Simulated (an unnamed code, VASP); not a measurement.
# I in two plane-wave programs, part 2 of 2

Aim: how closely do two programs agree when they are given the same cell, functional and k mesh? The structure shown comes from an earlier run, which isn't shown and may have moved the atoms alone.

VASP 6.6.1 and the unnamed code.

So far: Set-up; the unnamed code: elastic constants, PBEsol.

## (3) VASP: elastic constants, PBEsol

Level of this step: PBEsol; plane waves and PAW (I) (VASP).

The same cell, functional, mesh and smearing now go to VASP, with its own data sets.

Lines of VASP's logs that name or quote its potential files are left out.

INCAR

```
SYSTEM = I
PREC = Accurate
ENCUT = 500
EDIFF = 1E-08
NELM = 120
ISMEAR = 0
SIGMA = 0.02
LREAL = .FALSE.
ALGO = Normal
GGA = PS
NBANDS = 20
LORBIT = 11
LWAVE = .FALSE.
LCHARG = .FALSE.
ISIF = 3
IBRION = 6
NFREE = 2
POTIM = 0.015
NSW = 1
LASPH = .TRUE.
GGA_COMPAT = .FALSE.
EFERMI = MIDGAP
KPAR = 2
```

POSCAR

```
I
1.0
    3.7492217538     -2.1956907491      0.0000000000
    3.7492217538      2.1956907491      0.0000000000
    0.0000000000      0.0000000000      9.6499787531
I
4
Direct
    0.8283981478      0.1716018522      0.8772248200
    0.3283981478      0.6716018522      0.6227751800
    0.1716018522      0.8283981478      0.1227751800
    0.6716018522      0.3283981478      0.3772248200
```

KPOINTS

```
Automatic mesh
0
Gamma
6 6 4
0 0 0
```

Potentials, in the order of the species: I (PBE family, release 64).

Started as:

```console
$ mpirun -np 2 vasp_std
```

Numbers of over 12 decimals in the logs are rounded to 6 here.

The log of the run:

```text
[banner, memory and clock lines left out]
running    2 mpi-ranks, on    1 nodes
 distrk:  each k-point on    1 cores,    2 groups
 distr:  one band on    1 cores,    1 groups

 POSCAR found type information on POSCAR I
 POSCAR found :  1 types and       4 ions
|                                                                             |
|               ----> ADVICE to this user running VASP <----                  |
|                                                                             |
|     You enforced a specific xc type in the INCAR file but a different       |
|     [... a line on the potential file left out ...]
|     I HOPE YOU KNOW WHAT YOU ARE DOING!                                     |
|                                                                             |

 LDA part: xc-table for (Slater+PW92), standard interpolation
 POSCAR, INCAR and KPOINTS ok, starting setup
 FFT: planning ... GRIDC
 FFT: planning ... GRID_SOFT
 FFT: planning ... GRID
 WAVECAR not read
 entering main loop
       N       E                     dE             d eps       ncg     rms          rms(c)
DAV:   1     0.152535454986E+03    0.15254E+03   -0.10290E+04  1560   0.109E+03
DAV:   2     0.448333110238E+01   -0.14805E+03   -0.14465E+03  2172   0.165E+02
DAV:   3    -0.696694531263E+01   -0.11450E+02   -0.11413E+02  1928   0.537E+01
DAV:   4    -0.721101705032E+01   -0.24407E+00   -0.24400E+00  2060   0.904E+00
DAV:   5    -0.721621922348E+01   -0.52022E-02   -0.52021E-02  1872   0.130E+00    0.109E+01
DAV:   6    -0.707050732004E+01    0.14571E+00   -0.13008E-01  1804   0.172E+00    0.716E+00
DAV:   7    -0.702581093208E+01    0.44696E-01   -0.30261E-01  1728   0.260E+00    0.563E-01
DAV:   8    -0.701947540873E+01    0.63355E-02   -0.38235E-02  1676   0.999E-01    0.250E-01
DAV:   9    -0.701953933870E+01   -0.63930E-04   -0.76255E-04  1804   0.171E-01    0.162E-01
DAV:  10    -0.701955190237E+01   -0.12564E-04   -0.45018E-05  1848   0.433E-02    0.470E-02
DAV:  11    -0.701954547430E+01    0.64281E-05   -0.26667E-05  1744   0.267E-02    0.116E-02
DAV:  12    -0.701954534941E+01    0.12489E-06   -0.29845E-06  1912   0.955E-03    0.474E-03
DAV:  13    -0.701954559411E+01   -0.24470E-06   -0.12205E-06  1720   0.572E-03    0.359E-03
DAV:  14    -0.701954566909E+01   -0.74980E-07   -0.12810E-07  1804   0.177E-03    0.199E-03
DAV:  15    -0.701954567134E+01   -0.22476E-08   -0.81107E-09  1040   0.602E-04
   1 F= -.70195457E+01 E0= -.70195457E+01  d E =0.000000E+00
[... from here on, the cycles between the ionic steps are left out ...]
   2 F= -.70187027E+01 E0= -.70187027E+01  d E =0.000000E+00
  12 F= -.70192775E+01 E0= -.70192775E+01  d E =0.000000E+00
  13 F= -.70192775E+01 E0= -.70192775E+01  d E =0.000000E+00
  14 F= -.70194609E+01 E0= -.70194609E+01  d E =0.000000E+00
  15 F= -.70194609E+01 E0= -.70194609E+01  d E =0.000000E+00
  16 F= -.70191882E+01 E0= -.70191882E+01  d E =0.000000E+00
  17 F= -.70193049E+01 E0= -.70193049E+01  d E =0.000000E+00
  18 F= -.70189679E+01 E0= -.70189679E+01  d E =0.000000E+00
 Finite differences progress:
  Degree of freedom:   9/  9
  Displacement:        1/  2
  Total:              17/ 18
 bond charge predicted
       N       E                     dE             d eps       ncg     rms          rms(c)
DAV:   1    -0.701783713914E+01    0.11308E-02   -0.54780E-01  1940   0.339E+00    0.414E-01
DAV:   2    -0.701886238580E+01   -0.10252E-02   -0.18630E-02  2032   0.750E-01    0.175E-01
DAV:   3    -0.701885144736E+01    0.10938E-04   -0.85352E-04  2188   0.165E-01    0.123E-01
DAV:   4    -0.701883288752E+01    0.18560E-04   -0.64703E-05  2168   0.422E-02    0.716E-02
DAV:   5    -0.701882478686E+01    0.81007E-05   -0.19927E-05  2164   0.267E-02    0.858E-03
DAV:   6    -0.701882452929E+01    0.25758E-06   -0.24355E-06  2148   0.849E-03    0.610E-03
DAV:   7    -0.701882448018E+01    0.49104E-07   -0.48308E-07  2172   0.359E-03    0.292E-03
DAV:   8    -0.701882451137E+01   -0.31186E-07   -0.10907E-07  2144   0.195E-03    0.945E-04
DAV:   9    -0.701882450752E+01    0.38519E-08   -0.33976E-08  1828   0.110E-03
  19 F= -.70188245E+01 E0= -.70188245E+01  d E =0.000000E+00
 Finite differences progress:
  Degree of freedom:   9/  9
  Displacement:        2/  2
  Total:              18/ 18
```

OUTCAR, selected parts (step 3):

```text
ion  position               nearest neighbor table
   1  0.828  0.172  0.877-   3 2.81   2 3.29   2 3.29
   2  0.328  0.672  0.623-   4 2.81   1 3.29   1 3.29
   3  0.172  0.828  0.123-   1 2.81   4 3.29   4 3.29
   4  0.672  0.328  0.377-   2 2.81   3 3.29   3 3.29

  LATTYP: Found a base centered orthorhombic cell.
 ALAT       =     4.3913814982
 B/A-ratio  =     1.7075363438
 C/A-ratio  =     2.1974813067

 Subroutine GETGRP returns: Found  8 space group operations
 (whereof  4 operations were pure point group operations)

The static configuration has the point symmetry C_2h.
 The point group associated with its full space group is D_2h.

 Found     39 irreducible k-points:

   k-points           NKPTS =     39   k-points in BZ     NKDIM =     39   number of bands    NBANDS=     20

   dimension x,y,z NGX =    32 NGY =   32 NGZ =   70
   dimension x,y,z NGXF=    64 NGYF=   64 NGZF=  140

   ENCUT  =  500.0 eV  36.75 Ry    6.06 a.u.   7.92  7.92 17.59*2*pi/ulx,y,z

   NELECT =      28.0000    total number of electrons

 k-points in reciprocal lattice and weights: Automatic mesh
   0.00000000  0.00000000  0.00000000       0.007
   0.16666667  0.00000000  0.00000000       0.028
   0.33333333 -0.00000000  0.00000000       0.028
   0.50000000  0.00000000  0.00000000       0.014
   0.16666667  0.16666667  0.00000000       0.014
   0.33333333  0.16666667  0.00000000       0.028
   0.50000000  0.16666667  0.00000000       0.028
  -0.33333333  0.16666667  0.00000000       0.028
  -0.16666667  0.16666667  0.00000000       0.014
[...]
-0.33333333  0.33333333  0.50000000       0.014
   0.50000000  0.50000000  0.50000000       0.007

 average (electrostatic) potential at core
       1 -92.4483       2 -92.4666       3 -92.4300       4 -92.4483

 E-fermi :   3.6688

 k-point     1 :       0.0000    0.0000    0.0000
  band No.  band energies     occupation
    ...
     10       1.7127      2.00000
     11       2.2172      2.00000
     12       2.4079      2.00000
     13       2.7145      2.00000
     14       3.2488      2.00000
     15       4.3169      0.00000
     16       5.1882      0.00000
     17       7.8347      0.00000
     18       8.1032      0.00000
     19       8.6723      0.00000
    ...

 k-point     2 :       0.1667    0.0000    0.0000
  band No.  band energies     occupation
    ...
     10       1.9743      2.00000
     11       2.5512      2.00000
     12       2.5992      2.00000
     13       2.9617      2.00000
     14       3.0500      2.00000
     15       4.1511      0.00000
     16       4.8922      0.00000
     17       8.5615      0.00000
     18       8.6889      0.00000
     19       9.1432      0.00000
    ...

 k-point     3 :       0.3333   -0.0000    0.0000
  band No.  band energies     occupation
    ...
     10       1.5910      2.00000
     11       2.0990      2.00000
     12       2.1614      2.00000
     13       2.4734      2.00000
     14       2.5503      2.00000
     15       4.9725      0.00000
     16       5.1603      0.00000
     17       8.4984      0.00000
     18       8.5144      0.00000
     19       9.9796      0.00000
    ...

[...]
...
     10       1.4090      2.00000
     11       1.8101      2.00000
     12       2.5008      2.00000
     13       2.8822      2.00000
     14       2.9174      2.00000
     15       4.1442      0.00000
     16       4.7888      0.00000
     17       8.6628      0.00000
     18       9.5002      0.00000
     19       9.5271      0.00000
    ...

  Total        0.0198173     -0.0472817     -0.0906678      0.0000000      0.0982281      0.0000000
  in kB        0.1998416     -0.4767983     -0.9143136      0.0000000      0.9905529      0.0000000
  external PRESSURE =      -0.3970901 kB  Pullay stress =       0.0000000 kB

  energy-cutoff  :      500.00
  volume of cell :      158.88
      direct lattice vectors                 reciprocal lattice vectors
     3.749221754 -2.195690749  0.000000000     0.133361010 -0.227718772  0.000000000
     3.749221754  2.195690749  0.000000000     0.133361010  0.227718772  0.000000000
     0.000000000  0.000000000  9.649978753     0.000000000  0.000000000  0.103627171

 POSITION                                       TOTAL-FORCE (eV/Angst)
 -----------------------------------------------------------------------------------
      3.74922     -1.44212      8.45020         0.000000     -0.027310      0.090642
      3.74922      0.75357      6.00977         0.000000      0.003451     -0.020340
      3.74922      1.44212      1.18478         0.000000      0.027463     -0.069826
      3.74922     -0.75357      3.64021         0.000000     -0.003604     -0.000476
 -----------------------------------------------------------------------------------
    total drift:                               -0.000000     -0.000003      0.000022

  FREE ENERGIE OF THE ION-ELECTRON SYSTEM (eV)
  ---------------------------------------------------
  free  energy   TOTEN  =        -7.0188245075 eV

  energy  without entropy=       -7.0188245075  energy(sigma->0) =       -7.01882451

  SYMMETRIZED ELASTIC MODULI (kBar)
 Direction    XX          YY          ZZ          XY          YZ          ZX
 --------------------------------------------------------------------------------
 XX         110.5948     21.3936    -22.8086      0.0000      0.0000      0.0000
 YY          21.3936    390.4067    514.9248      0.0000      0.0000      0.0000
 ZZ         -22.8086    514.9248   1077.5356      0.0000      0.0000      0.0000
 XY           0.0000      0.0000      0.0000     51.1948      0.0000      0.0000
 YZ           0.0000      0.0000      0.0000      0.0000    535.5472      0.0000
 ZX           0.0000      0.0000      0.0000      0.0000      0.0000     24.4103
 --------------------------------------------------------------------------------

 Eigenvectors and eigenvalues of the dynamical matrix
 ----------------------------------------------------

   1 f  =    4.982184 THz    31.303988 2PiTHz  166.187783 cm-1    20.604650 meV
             X         Y         Z           dx          dy          dz
      3.749222 -1.442122  8.465201     0.000000    0.306794   -0.394813
      3.749222  0.753569  6.009767    -0.000000   -0.306794   -0.394813
      3.749222  1.442122  1.184778    -0.000000   -0.306794    0.394813
      3.749222 -0.753569  3.640211     0.000000    0.306794    0.394813

   2 f  =    4.716930 THz    29.637344 2PiTHz  157.339843 cm-1    19.507645 meV
             X         Y         Z           dx          dy          dz
      3.749222 -1.442122  8.465201     0.000000    0.147846   -0.477642
      3.749222  0.753569  6.009767    -0.000000    0.147846    0.477642
      3.749222  1.442122  1.184778    -0.000000   -0.147846    0.477642
      3.749222 -0.753569  3.640211     0.000000   -0.147846   -0.477642

   3 f  =    2.817327 THz    17.701787 2PiTHz   93.975912 cm-1    11.651523 meV
             X         Y         Z           dx          dy          dz
      3.749222 -1.442122  8.465201     0.000000   -0.394813   -0.306794
      3.749222  0.753569  6.009767    -0.000000    0.394813   -0.306794
      3.749222  1.442122  1.184778    -0.000000    0.394813    0.306794
      3.749222 -0.753569  3.640211     0.000000   -0.394813    0.306794

   4 f  =    2.462265 THz    15.470868 2PiTHz   82.132323 cm-1    10.183106 meV
             X         Y         Z           dx          dy          dz
      3.749222 -1.442122  8.465201     0.000000    0.477642    0.147846
      3.749222  0.753569  6.009767    -0.000000    0.477642   -0.147846
      3.749222  1.442122  1.184778    -0.000000   -0.477642   -0.147846
      3.749222 -0.753569  3.640211     0.000000   -0.477642    0.147846

   5 f  =    2.278883 THz    14.318646 2PiTHz   76.015362 cm-1     9.424699 meV
             X         Y         Z           dx          dy          dz
      3.749222 -1.442122  8.465201     0.000000   -0.000014   -0.500000
      3.749222  0.753569  6.009767    -0.000000   -0.000014    0.500000
      3.749222  1.442122  1.184778     0.000000   -0.000014   -0.500000
      3.749222 -0.753569  3.640211     0.000000   -0.000014    0.500000

   6 f  =    1.903155 THz    11.957878 2PiTHz   63.482432 cm-1     7.870815 meV
             X         Y         Z           dx          dy          dz
      3.749222 -1.442122  8.465201     0.500000   -0.000000    0.000000
      3.749222  0.753569  6.009767    -0.500000   -0.000000   -0.000000
      3.749222  1.442122  1.184778    -0.500000    0.000000   -0.000000
      3.749222 -0.753569  3.640211     0.500000    0.000000   -0.000000

   7 f  =    1.148283 THz     7.214876 2PiTHz   38.302606 cm-1     4.748916 meV
             X         Y         Z           dx          dy          dz
      3.749222 -1.442122  8.465201    -0.500000    0.000000   -0.000000
      3.749222  0.753569  6.009767    -0.500000    0.000000   -0.000000
      3.749222  1.442122  1.184778     0.500000    0.000000   -0.000000
      3.749222 -0.753569  3.640211     0.500000    0.000000   -0.000000

   8 f  =    0.939235 THz     5.901387 2PiTHz   31.329503 cm-1     3.884362 meV
             X         Y         Z           dx          dy          dz
      3.749222 -1.442122  8.465201    -0.500000    0.000000   -0.000000
      3.749222  0.753569  6.009767     0.500000   -0.000000   -0.000000
      3.749222  1.442122  1.184778    -0.500000    0.000000   -0.000000
      3.749222 -0.753569  3.640211     0.500000    0.000000   -0.000000

   9 f  =    0.000692 THz     0.004348 2PiTHz    0.023081 cm-1     0.002862 meV
             X         Y         Z           dx          dy          dz
      3.749222 -1.442122  8.465201     0.000000    0.000305   -0.500000
      3.749222  0.753569  6.009767     0.000000   -0.000305   -0.500000
      3.749222  1.442122  1.184778     0.000000    0.000305   -0.500000
      3.749222 -0.753569  3.640211     0.000000   -0.000305   -0.500000

  10 f/i=    0.000000 THz     0.000000 2PiTHz    0.000001 cm-1     0.000000 meV
             X         Y         Z           dx          dy          dz
      3.749222 -1.442122  8.465201     0.500000    0.000000    0.000000
      3.749222  0.753569  6.009767     0.500000    0.000000    0.000000
      3.749222  1.442122  1.184778     0.500000    0.000000    0.000000
      3.749222 -0.753569  3.640211     0.500000    0.000000    0.000000

  11 f/i=    0.000064 THz     0.000404 2PiTHz    0.002143 cm-1     0.000266 meV
             X         Y         Z           dx          dy          dz
      3.749222 -1.442122  8.465201     0.000000   -0.500000    0.000014
      3.749222  0.753569  6.009767     0.000000   -0.500000   -0.000014
      3.749222  1.442122  1.184778     0.000000   -0.500000    0.000014
      3.749222 -0.753569  3.640211     0.000000   -0.500000   -0.000014

  12 f/i=    1.133256 THz     7.120456 2PiTHz   37.801343 cm-1     4.686767 meV
             X         Y         Z           dx          dy          dz
      3.749222 -1.442122  8.465201     0.000000   -0.500000   -0.000305
      3.749222  0.753569  6.009767    -0.000000    0.500000   -0.000305
      3.749222  1.442122  1.184778     0.000000   -0.500000   -0.000305
      3.749222 -0.753569  3.640211    -0.000000    0.500000   -0.000305

 ELASTIC MODULI CONTR FROM IONIC RELAXATION (kBar)
 Direction    XX          YY          ZZ          XY          YZ          ZX
 --------------------------------------------------------------------------------
 XX          -0.1289      3.6971      8.0134     -0.0000      0.0000      0.0000
 YY           3.6971   -106.1142   -230.0171      0.0000     -0.0000     -0.0000
 ZZ           8.0134   -230.0171   -498.5979      0.0000     -0.0000     -0.0000
 XY          -0.0000      0.0000      0.0000     -0.9879     -0.0000      0.0000
 YZ           0.0000     -0.0000     -0.0000     -0.0000   -188.7393      0.0000
 ZX           0.0000     -0.0000     -0.0000      0.0000      0.0000     -0.0059
 --------------------------------------------------------------------------------

 TOTAL ELASTIC MODULI (kBar)
 Direction    XX          YY          ZZ          XY          YZ          ZX
 --------------------------------------------------------------------------------
 XX         110.4659     25.0908    -14.7953     -0.0000      0.0000      0.0000
 YY          25.0908    284.2925    284.9077      0.0000     -0.0000     -0.0000
 ZZ         -14.7953    284.9077    578.9377      0.0000     -0.0000     -0.0000
 XY          -0.0000      0.0000      0.0000     50.2069     -0.0000      0.0000
 YZ           0.0000     -0.0000     -0.0000     -0.0000    346.8078      0.0000
 ZX           0.0000     -0.0000     -0.0000      0.0000      0.0000     24.4044
 --------------------------------------------------------------------------------

 total charge
# of ion       s       p       d       tot
------------------------------------------
    1        1.544   2.617   0.032   4.194
    2        1.544   2.617   0.032   4.194
    3        1.544   2.617   0.032   4.194
    4        1.544   2.617   0.032   4.194
--------------------------------------------------
tot          6.175  10.469   0.130  16.774

[... 1 further part left out ...]
```

With imaginary modes the cell is no minimum, so the ionic parts of its dielectric, piezoelectric and elastic tensors have no meaning.

Levels, forces or a CONTCAR printed for this step are those of its last displaced cell, not of the structure at rest.

## (4) Differences

Known differences besides the potentials themselves: the data sets hold 68 valence electrons in the unnamed code (on its default PAW (the set named soft_2) files) and 28 in VASP; the cutoff is 420 eV in the unnamed code and 500 eV in VASP; the unnamed code makes its cores anew for this functional, VASP keeps those of its PBE data sets; VASP takes each elastic constant from one size of strain, the unnamed code from those that its log lists. Total energies have different zeros and are not compared.

Both answers:

| quantity | unnamed code | VASP | difference |
| --- | --- | --- | --- |
| C11 (GPa) | 11.1 | 11.1 | +0.26 % |
| C22 (GPa) | 28.4 | 28.4 | -0.06 % |
| C33 (GPa) | 57.8 | 57.9 | -0.21 % |
| C12 (GPa) | 2.5 | 2.5 | +0.66 % |
| C13 (GPa) | -1.5 | -1.5 | -1.59 % |
| C23 (GPa) | 28.4 | 28.5 | -0.37 % |
| C44 (GPa) | 34.7 | 34.7 | -0.04 % |
| C55 (GPa) | 2.4 | 2.4 | -1.28 % |
| C66 (GPa) | 5.1 | 5.0 | +0.68 % |

## (5) Outcome

```json
{
 "difference in C13 (elastic constants, PBEsol)": "-1.6 %"
}
```

What this shows: The difference in C13 is -1.6 % (elastic constants, PBEsol), within the 5 % picked in this series as the mark of a large difference. The data sets hold unlike numbers of valence electrons (68 in the unnamed code and 28 in VASP), so part of the differences may come from the potentials. Such differences can come from data sets, numerical settings and the points named under the comparisons, not from the functional's error against experiment.

[Lines on the potential files, build, host, timing and source positions are cut from VASP's logs without a mark.]

[Logs are printed without paths, hosts, clocks, repeated set-up lines and the standing remarks that a program may print on its own settings, such as how far it seeks lower states.]

[Hosts, paths, dates, database ids (printed as entryN), source tags and the programs' standing remarks are cut or masked in the printed files.]

[VASP runs that did not converge can be left out without a line of their own.]
